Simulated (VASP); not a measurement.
# ZrPbO3 (Pnma) in VASP: relaxation of the atoms with PBEsol

Aim: the relaxation of the atoms of ZrPbO3 with PBEsol.

Program: VASP 6.6.1. These are calculated values, not measurements. Logs are shortened: lines on timing, memory, paths and dates and some standing lists are left out, and cuts for length are marked.

## Step 1: The cell of the first run

The structure is orthorhombic, space group Pnma (No. 62). Conventional cell: a = 5.927 Å, b = 8.354 Å, c = 5.889 Å, α = 90.00°, β = 90.00°, γ = 90.00°. Zr (site symmetry -1) has 6 O at 2.14 Å within 2.8 Å. Within 3.8 Å of Pb (site symmetry m) lie 12 O at 2.54 to 3.51 Å and 8 Zr at 3.51 to 3.74 Å. O (site symmetry m) has 2 Zr at 2.14 Å and 2 Pb at 2.54 to 2.77 Å within 2.8 Å. Within 3.1 Å of O (site symmetry 1) lie 2 Zr at 2.14 Å and 3 Pb at 2.55 to 2.96 Å and 8 O at 3.00 to 3.05 Å.

## Step 2: Relaxation of the atoms, PBEsol

INCAR reads:

```
SYSTEM = ZrPbO3
ALGO = Normal ; EDIFF = 1E-6
EDIFFG = -0.01 ; ENCUT = 520
GGA = PS ; IBRION = 2
ISIF = 2 ; ISMEAR = 0
KPAR = 4 ; LASPH = .True.
LCHARG = .False. ; LREAL = Auto
LWAVE = .False. ; NELM = 100
NSW = 60 ; PREC = Accurate
SIGMA = 0.02
```

KPOINTS reads:

```
k-points
0
Gamma
  4 4 4
  0 0 0
```

POSCAR reads:

```
ZrPbO3
1.0
    5.9274200000      0.0000000000      0.0000000000
    0.0000000000      8.3543090000      0.0000000000
    0.0000000000      0.0000000000      5.8893250000
Zr Pb O
4 4 12
Direct
    0.0000000000      0.0000000000      0.0000000000
    0.0000000000      0.5000000000      0.0000000000
    0.5000000000      0.0000000000      0.5000000000
    0.5000000000      0.5000000000      0.5000000000
    0.5238620000      0.2500000000      0.0069270000
    0.0238620000      0.2500000000      0.4930730000
    0.9761380000      0.7500000000      0.5069270000
    0.4761380000      0.7500000000      0.9930730000
    0.0157820000      0.7500000000      0.0772290000
    0.2875120000      0.0401920000      0.2115090000
    0.2875120000      0.4598080000      0.2115090000
    0.7875120000      0.0401920000      0.2884910000
    0.7875120000      0.4598080000      0.2884910000
    0.5157820000      0.7500000000      0.4227710000
    0.4842180000      0.2500000000      0.5772290000
    0.2124880000      0.5401920000      0.7115090000
    0.2124880000      0.9598080000      0.7115090000
    0.7124880000      0.5401920000      0.7884910000
    0.7124880000      0.9598080000      0.7884910000
    0.9842180000      0.2500000000      0.9227710000
```

Potentials or basis: VASP PAW PBE potentials, release 64 (Zr_sv, Pb_d, O).

On the command line:

```console
$ cat potpaw_PBE.64/Zr_sv/POTCAR potpaw_PBE.64/Pb_d/POTCAR potpaw_PBE.64/O/POTCAR > POTCAR
$ mpirun -np 4 vasp_std > vasp.out
```

OUTCAR:

```text
SYSTEM = ZrPbO3
   EDIFF = 1E-6
   EDIFFG = -0.01
   ENCUT = 520
   GGA = PS
   IBRION = 2
   ISIF = 2
   ISMEAR = 0
   LASPH = .True.
   LREAL = Auto
   NELM = 100
   NSW = 60
   PREC = Accurate

 ion  position               nearest neighbor table
   1  0.000  0.000  0.000-  10 2.14  19 2.14   9 2.14  20 2.14  12 2.14  17 2.14   5 3.51   8 3.51
                             7 3.58   6 3.58   7 3.65   6 3.65   5 3.74   8 3.74
   2  0.000  0.500  0.000-  11 2.14  18 2.14   9 2.14  20 2.14  13 2.14  16 2.14   5 3.51   8 3.51
                             7 3.58   6 3.58   7 3.65   6 3.65   5 3.74   8 3.74
   3  0.500  0.000  0.500-  12 2.14  17 2.14  15 2.14  14 2.14  10 2.14  19 2.14   6 3.51   7 3.51
                             5 3.58   8 3.58   5 3.65   8 3.65   6 3.74   7 3.74
   4  0.500  0.500  0.500-  13 2.14  16 2.14  15 2.14  14 2.14  11 2.14  18 2.14   6 3.51   7 3.51
                             5 3.58   8 3.58   5 3.65   8 3.65   6 3.74   7 3.74
   5  0.524  0.250  0.007-  15 2.54  11 2.55  10 2.55  20 2.77  12 2.87  13 2.87  19 2.96  18 2.96
                             1 3.51   2 3.51   3 3.58   4 3.58   3 3.65   4 3.65   1 3.74   2 3.74
   6  0.024  0.250  0.493-  20 2.54  13 2.55  12 2.55  15 2.77  10 2.87  11 2.87  17 2.96  16 2.96
                             3 3.51   4 3.51   1 3.58   2 3.58   1 3.65   2 3.65   3 3.74   4 3.74
   7  0.976  0.750  0.507-   9 2.54  16 2.55  17 2.55  14 2.77  18 2.87  19 2.87  13 2.96  12 2.96
                             3 3.51   4 3.51   1 3.58   2 3.58   1 3.65   2 3.65   3 3.74   4 3.74
   8  0.476  0.750  0.993-  14 2.54  18 2.55  19 2.55   9 2.77  16 2.87  17 2.87  11 2.96  10 2.96
                             1 3.51   2 3.51   3 3.58   4 3.58   3 3.65   4 3.65   1 3.74   2 3.74
   9  0.016  0.750  0.077-   1 2.14   2 2.14   7 2.54   8 2.77
  10  0.288  0.040  0.212-   1 2.14   3 2.14   5 2.55   6 2.87   8 2.96
  11  0.288  0.460  0.212-   2 2.14   4 2.14   5 2.55   6 2.87   8 2.96
  12  0.788  0.040  0.288-   3 2.14   1 2.14   6 2.55   5 2.87   7 2.96
  13  0.788  0.460  0.288-   4 2.14   2 2.14   6 2.55   5 2.87   7 2.96
  14  0.516  0.750  0.423-   3 2.14   4 2.14   8 2.54   7 2.77
  15  0.484  0.250  0.577-   3 2.14   4 2.14   5 2.54   6 2.77
  16  0.212  0.540  0.712-   4 2.14   2 2.14   7 2.55   8 2.87   6 2.96
  17  0.212  0.960  0.712-   3 2.14   1 2.14   7 2.55   8 2.87   6 2.96
  18  0.712  0.540  0.788-   2 2.14   4 2.14   8 2.55   7 2.87   5 2.96
  19  0.712  0.960  0.788-   1 2.14   3 2.14   8 2.55   7 2.87   5 2.96
  20  0.984  0.250  0.923-   1 2.14   2 2.14   6 2.54   5 2.77

  LATTYP: Found a simple orthorhombic cell.
 ALAT       =     5.8893250000
 B/A-ratio  =     1.0064684832
 C/A-ratio  =     1.4185511922

  Lattice vectors:

 A1 = (   0.0000000000,   0.0000000000,   5.8893250000)
 A2 = (   5.9274200000,   0.0000000000,   0.0000000000)
 A3 = (   0.0000000000,   8.3543090000,   0.0000000000)

Analysis of symmetry for initial positions (statically):
=====================================================================
 Subroutine PRICEL returns:
 Original cell was already a primitive cell.

 Routine SETGRP: Setting up the symmetry group for a
 simple orthorhombic supercell.

 Subroutine GETGRP returns: Found  8 space group operations
 (whereof  2 operations were pure point group operations)
 out of a pool of  8 trial point group operations.

The static configuration has the point symmetry S_2 .
 The point group associated with its full space group is D_2h.

Analysis of symmetry for dynamics (positions and initial velocities):
=====================================================================
 Subroutine PRICEL returns:
 Original cell was already a primitive cell.

 Routine SETGRP: Setting up the symmetry group for a
 simple orthorhombic supercell.

 Subroutine GETGRP returns: Found  8 space group operations
 (whereof  2 operations were pure point group operations)
 out of a pool of  8 trial point group operations.

The dynamic configuration has the point symmetry S_2 .
 The point group associated with its full space group is D_2h.

 Subroutine INISYM returns: Found  8 space group operations
 (whereof  2 operations are pure point group operations),
 and found     1 'primitive' translations

----------------------------------------------------------------------------------------

                                     Primitive cell

  volume of cell :     291.6364

  direct lattice vectors                    reciprocal lattice vectors
     5.927420000  0.000000000  0.000000000     0.168707465  0.000000000  0.000000000
     0.000000000  8.354309000  0.000000000     0.000000000  0.119698709  0.000000000
     0.000000000  0.000000000  5.889325000     0.000000000  0.000000000  0.169798746

  length of vectors
     5.927420000  8.354309000  5.889325000     0.168707465  0.119698709  0.169798746
[... 63 lines left out ...]

  Shift w.r.t. Gamma in fractional coordinates (k-lattice)
     0.000000000  0.000000000  0.000000000

 Subroutine IBZKPT returns following result:
 ===========================================

 Found     27 irreducible k-points:

 Following reciprocal coordinates:
            Coordinates               Weight
  0.000000  0.000000  0.000000      1.000000
  0.250000  0.000000  0.000000      2.000000
  0.500000  0.000000  0.000000      1.000000
  0.000000  0.250000  0.000000      2.000000
  0.250000  0.250000  0.000000      4.000000
  0.500000  0.250000  0.000000      2.000000
[... 16 lines left out ...]
  0.250000  0.250000  0.500000      4.000000
  0.500000  0.250000  0.500000      2.000000
 [... further k-points ...]
   k-points           NKPTS =     27   k-points in BZ     NKDIM =     27   number of bands    NBANDS=    105
   number of dos      NEDOS =    301   number of ions     NIONS =     20
   total plane-waves  NPLWV = 147456
   dimension x,y,z NGX =    48 NGY =   64 NGZ =   48
   dimension x,y,z NGXF=    96 NGYF=  128 NGZF=   96
   ions per type =               4   4  12
   NGX,Y,Z   is equivalent  to a cutoff of  13.46, 12.74, 13.55 a.u.
   NGXF,Y,Z  is equivalent  to a cutoff of  26.93, 25.47, 27.10 a.u.
 SYSTEM =  ZrPbO3
   PREC   = accura    normal or accurate (medium, high low for compatibility)
   ISTART =      0    job   : 0-new  1-cont  2-samecut
   ICHARG =      2    charge: 1-file 2-atom 10-const
   ISPIN  =      1    spin polarized calculation?
   LNONCOLLINEAR =      F non collinear calculations
   LSORBIT =      F    spin-orbit coupling
   LASPH  =      T    aspherical Exc in radial PAW
   ENCUT  =  520.0 eV  38.22 Ry    6.18 a.u.  11.02 15.53 10.95*2*pi/ulx,y,z
   NELM   =    100;   NELMIN=  2; NELMDL= -5     # of ELM steps
   EDIFF  = 0.1E-05   stopping-criterion for ELM
   LREAL  =      T    real-space projection
   EDIFFG = -.1E-01   stopping-criterion for IOM
   NSW    =     60    number of steps for IOM
   IBRION =      2    ionic relax: 0-MD 1-quasi-New 2-CG
   NFREE  =      1    steps in history (QN), initial steepest desc. (CG)
   ISIF   =      2    stress and relaxation
   ISYM   =      2    0-nonsym 1-usesym 2-fastsym
   POTIM  = 0.5000    time-step for ionic-motion
   TEBEG  =    0.0;   TEEND  =   0.0 temperature during run
   PSTRESS=    0.0 pullay stress
   NELECT =     176.0000    total number of electrons
   NUPDOWN=      -1.0000    fix difference up-down
   EMIN   =  10.00;   EMAX   =-10.00  energy-range for DOS
   EFERMI =   0.00;   METHOD = LEGACY
   ISMEAR =     0;   SIGMA  =   0.02  broadening in eV -4-tet -1-fermi 0-gaus
   EFERMI_NEDOS =   21; number of points for ismear=-14 and -15
   IALGO  =     38    algorithm
   IMIX   =      4    mixing-type and parameters
     AMIX     =   0.40;   BMIX     =  1.00
     AMIX_MAG =   1.60;   BMIX_MAG =  1.00
  volume/ion in A,a.u.               =      14.58        98.40
  Fermi-wavevector in a.u.,A,eV,Ry     =   1.383455  2.614351 26.040852  1.913949
  Thomas-Fermi vector in A             =   2.508052
   LORBIT       =      0    0 simple, 1 ext, 2 COOP (PROOUT), +10 PAW based schemes
   GGA     = PS    functional components
   LHFCALC =     F    Hartree Fock is set to
   AEXX    =    0.0000 exact exchange contribution
   IVDW    =     0    specifies the selected vdW correction
   LEPSILON=     F    determine dielectric tensor
   LRPA    =     F    only Hartree local field effects (RPA)
 conjugate gradient relaxation of ions
 non-spin polarized calculation
 Gauss-broadening in eV      SIGMA  =   0.02
  energy-cutoff  :      520.00
  volume of cell :      291.64
 maximum number of plane-waves:      7904
 NGX is ok and might be reduce to    48
   NGX = 23   NGY = 31   NGZ = 21

--------------------------------------- Ionic step        1  -------------------------------------------

 number of electron     176.0000034 magnetization

 Free energy of the ion-electron system (eV)
  ---------------------------------------------------
  ext. energy  EPLUGINS =         0.00000000
  ---------------------------------------------------
  free energy    TOTEN  =      -165.03920728 eV

  energy without entropy =     -165.03920728  energy(sigma->0) =     -165.03920728

------------------------ aborting loop because EDIFF is reached ----------------------------------------

  FORCE on cell =-STRESS in cart. coord.  units (eV):
  Direction    XX          YY          ZZ          XY          YZ          ZX
  --------------------------------------------------------------------------------------
  -------------------------------------------------------------------------------------
  Total      -13.0264211    -13.6941919    -13.7783669      0.0000000      0.0000000     -0.0000000
  in kB      -71.5638899    -75.2324554    -75.6948913      0.0000000      0.0000000     -0.0000000
  external PRESSURE =     -74.1637455 kB  Pullay stress =       0.0000000 kB
[... 419 lines left out ...]
--------------------------------------- Ionic step        9  -------------------------------------------

 number of electron     175.9999984 magnetization

 Free energy of the ion-electron system (eV)
  ---------------------------------------------------
  ext. energy  EPLUGINS =         0.00000000
  ---------------------------------------------------
  free energy    TOTEN  =      -165.09849656 eV

  energy without entropy =     -165.09849656  energy(sigma->0) =     -165.09849656

 E-fermi :   5.5475     XC(G=0): -11.1407

 val. band max:        5.3934310074   @ k =   0.0000   0.0000   0.0000
 cond. band min:       7.9904100585   @ k =   0.0000   0.0000   0.0000
 fundamental gap:      2.5969790511
 Fermi energy:         5.5474759580

 k-point     1 :       0.0000    0.0000    0.0000
  band No.  band energies     occupation
      1     -42.2277      2.00000
      2     -42.2246      2.00000
      3     -42.2215      2.00000
      4     -42.2183      2.00000
      5     -20.5734      2.00000
      6     -20.5710      2.00000
[... 2461 lines left out ...]
     99       9.9233      0.00000
    100       9.9233      0.00000

 [... further k-points ...]

 [bands above 100 left out]

------------------------ aborting loop because EDIFF is reached ----------------------------------------

  FORCE on cell =-STRESS in cart. coord.  units (eV):
  Direction    XX          YY          ZZ          XY          YZ          ZX
  --------------------------------------------------------------------------------------
  -------------------------------------------------------------------------------------
  Total      -12.3332096    -12.6037030    -12.5708384      0.0000000      0.0000000      0.0000000
  in kB      -67.7555596    -69.2415827    -69.0610328      0.0000000      0.0000000      0.0000000
  external PRESSURE =     -68.6860584 kB  Pullay stress =       0.0000000 kB
[... 35 lines left out ...]
  FREE ENERGIE OF THE ION-ELECTRON SYSTEM (eV)
  ---------------------------------------------------
  free  energy   TOTEN  =      -165.0984965610 eV

  energy  without entropy=     -165.0984965610  energy(sigma->0) =     -165.09849656

 reached required accuracy - stopping structural energy minimisation
```

It took 17 min on 4 MPI ranks of Intel Xeon 6975P-C (Granite Rapids), shared host; peak memory 0.73 GiB.

Results:

```
Free energy                  : -165.0985 eV
Energy gained by relaxing    : 3.0 meV/atom
Ionic steps                  : 9
Pressure after relaxing      : -6.9 GPa
Largest force after relaxing : 0.009 eV/Å
Band gap on the k mesh       : 2.60 eV
```

Forces on the atoms (eV/Å):
```
Zr   0.000  0.000  0.000
Zr   0.000  0.000  0.000
Zr   0.000  0.000  0.000
Zr   0.000  0.000  0.000
Pb  -0.008  0.000 -0.002
Pb  -0.008  0.000  0.002
Pb   0.008  0.000 -0.002
Pb   0.008  0.000  0.002
O    0.004  0.000  0.005
O    0.000  0.003  0.009
O    0.000 -0.003  0.009
O    0.000  0.003 -0.009
O    0.000 -0.003 -0.009
O    0.004  0.000 -0.005
O   -0.004  0.000  0.005
O    0.000  0.003  0.009
O    0.000 -0.003  0.009
O    0.000  0.003 -0.009
O    0.000 -0.003 -0.009
O   -0.004  0.000 -0.005
```

The path:
```tsv
step	energy change (eV)	largest force (eV/Å)	pressure (GPa)
1	0.0000	0.1949	-7.42
2	-0.0174	0.1596	-7.35
3	-0.0508	0.0660	-7.09
4	-0.0421	0.1007	-6.52
5	-0.0584	0.0345	-6.85
6	-0.0585	0.0329	-6.88
7	-0.0590	0.0151	-6.87
8	-0.0590	0.0148	-6.87
9	-0.0593	0.0094	-6.87
```

Final structure:
```yaml
crystal:
  lattice:
    - [5.92742, 0.00000, 0.00000]
    - [0.00000, 8.35431, 0.00000]
    - [0.00000, 0.00000, 5.88933]
  atoms:
    - { symbol: Zr, position: [0.00000, 0.00000, 0.00000] }
    - { symbol: Zr, position: [0.00000, 0.50000, 0.00000] }
    - { symbol: Zr, position: [0.50000, 0.00000, 0.50000] }
    - { symbol: Zr, position: [0.50000, 0.50000, 0.50000] }
    - { symbol: Pb, position: [0.52329, 0.25000, 0.00668] }
    - { symbol: Pb, position: [0.02329, 0.25000, 0.49332] }
    - { symbol: Pb, position: [0.97671, 0.75000, 0.50668] }
    - { symbol: Pb, position: [0.47671, 0.75000, 0.99332] }
    - { symbol: O, position: [0.01395, 0.75000, 0.06745] }
    - { symbol: O, position: [0.28289, 0.03566, 0.21664] }
    - { symbol: O, position: [0.28289, 0.46434, 0.21664] }
    - { symbol: O, position: [0.78289, 0.03566, 0.28336] }
    - { symbol: O, position: [0.78289, 0.46434, 0.28336] }
    - { symbol: O, position: [0.51395, 0.75000, 0.43255] }
    - { symbol: O, position: [0.48605, 0.25000, 0.56745] }
    - { symbol: O, position: [0.21711, 0.53566, 0.71664] }
    - { symbol: O, position: [0.21711, 0.96434, 0.71664] }
    - { symbol: O, position: [0.71711, 0.53566, 0.78336] }
    - { symbol: O, position: [0.71711, 0.96434, 0.78336] }
    - { symbol: O, position: [0.98605, 0.25000, 0.93255] }
```

Levels at points of the mesh, in eV from the valence-band top:
| k point | band 86 | band 87 | band 88 | band 89 | band 90 | band 91 |
| --- | --- | --- | --- | --- | --- | --- |
| (0.00, 0.00, 0.00) | -0.49 | -0.49 | 0.00 | 2.60 | 3.18 | 3.21 |
| (0.50, 0.00, 0.00) | -0.67 | -0.14 | -0.14 | 3.75 | 3.75 | 3.76 |
| (0.00, 0.50, 0.00) | -0.77 | -0.36 | -0.36 | 3.20 | 3.20 | 3.94 |
| (0.50, 0.50, 0.00) | -0.60 | -0.60 | -0.60 | 3.23 | 3.23 | 3.23 |
| (0.00, 0.00, 0.50) | -0.75 | -0.38 | -0.38 | 3.85 | 3.85 | 3.87 |
| (0.50, 0.00, 0.50) | -0.82 | 0.00 | 0.00 | 2.82 | 2.82 | 3.23 |
| (0.00, 0.50, 0.50) | -0.77 | -0.74 | -0.74 | 3.18 | 3.18 | 3.26 |
| (0.50, 0.50, 0.50) | -0.53 | -0.53 | -0.53 | 3.44 | 3.44 | 3.44 |

Caveat: the PAW data sets were made with another functional, which shifts forces and pressure a little; spin-orbit coupling is left out, which moves the levels of the heavy elements.
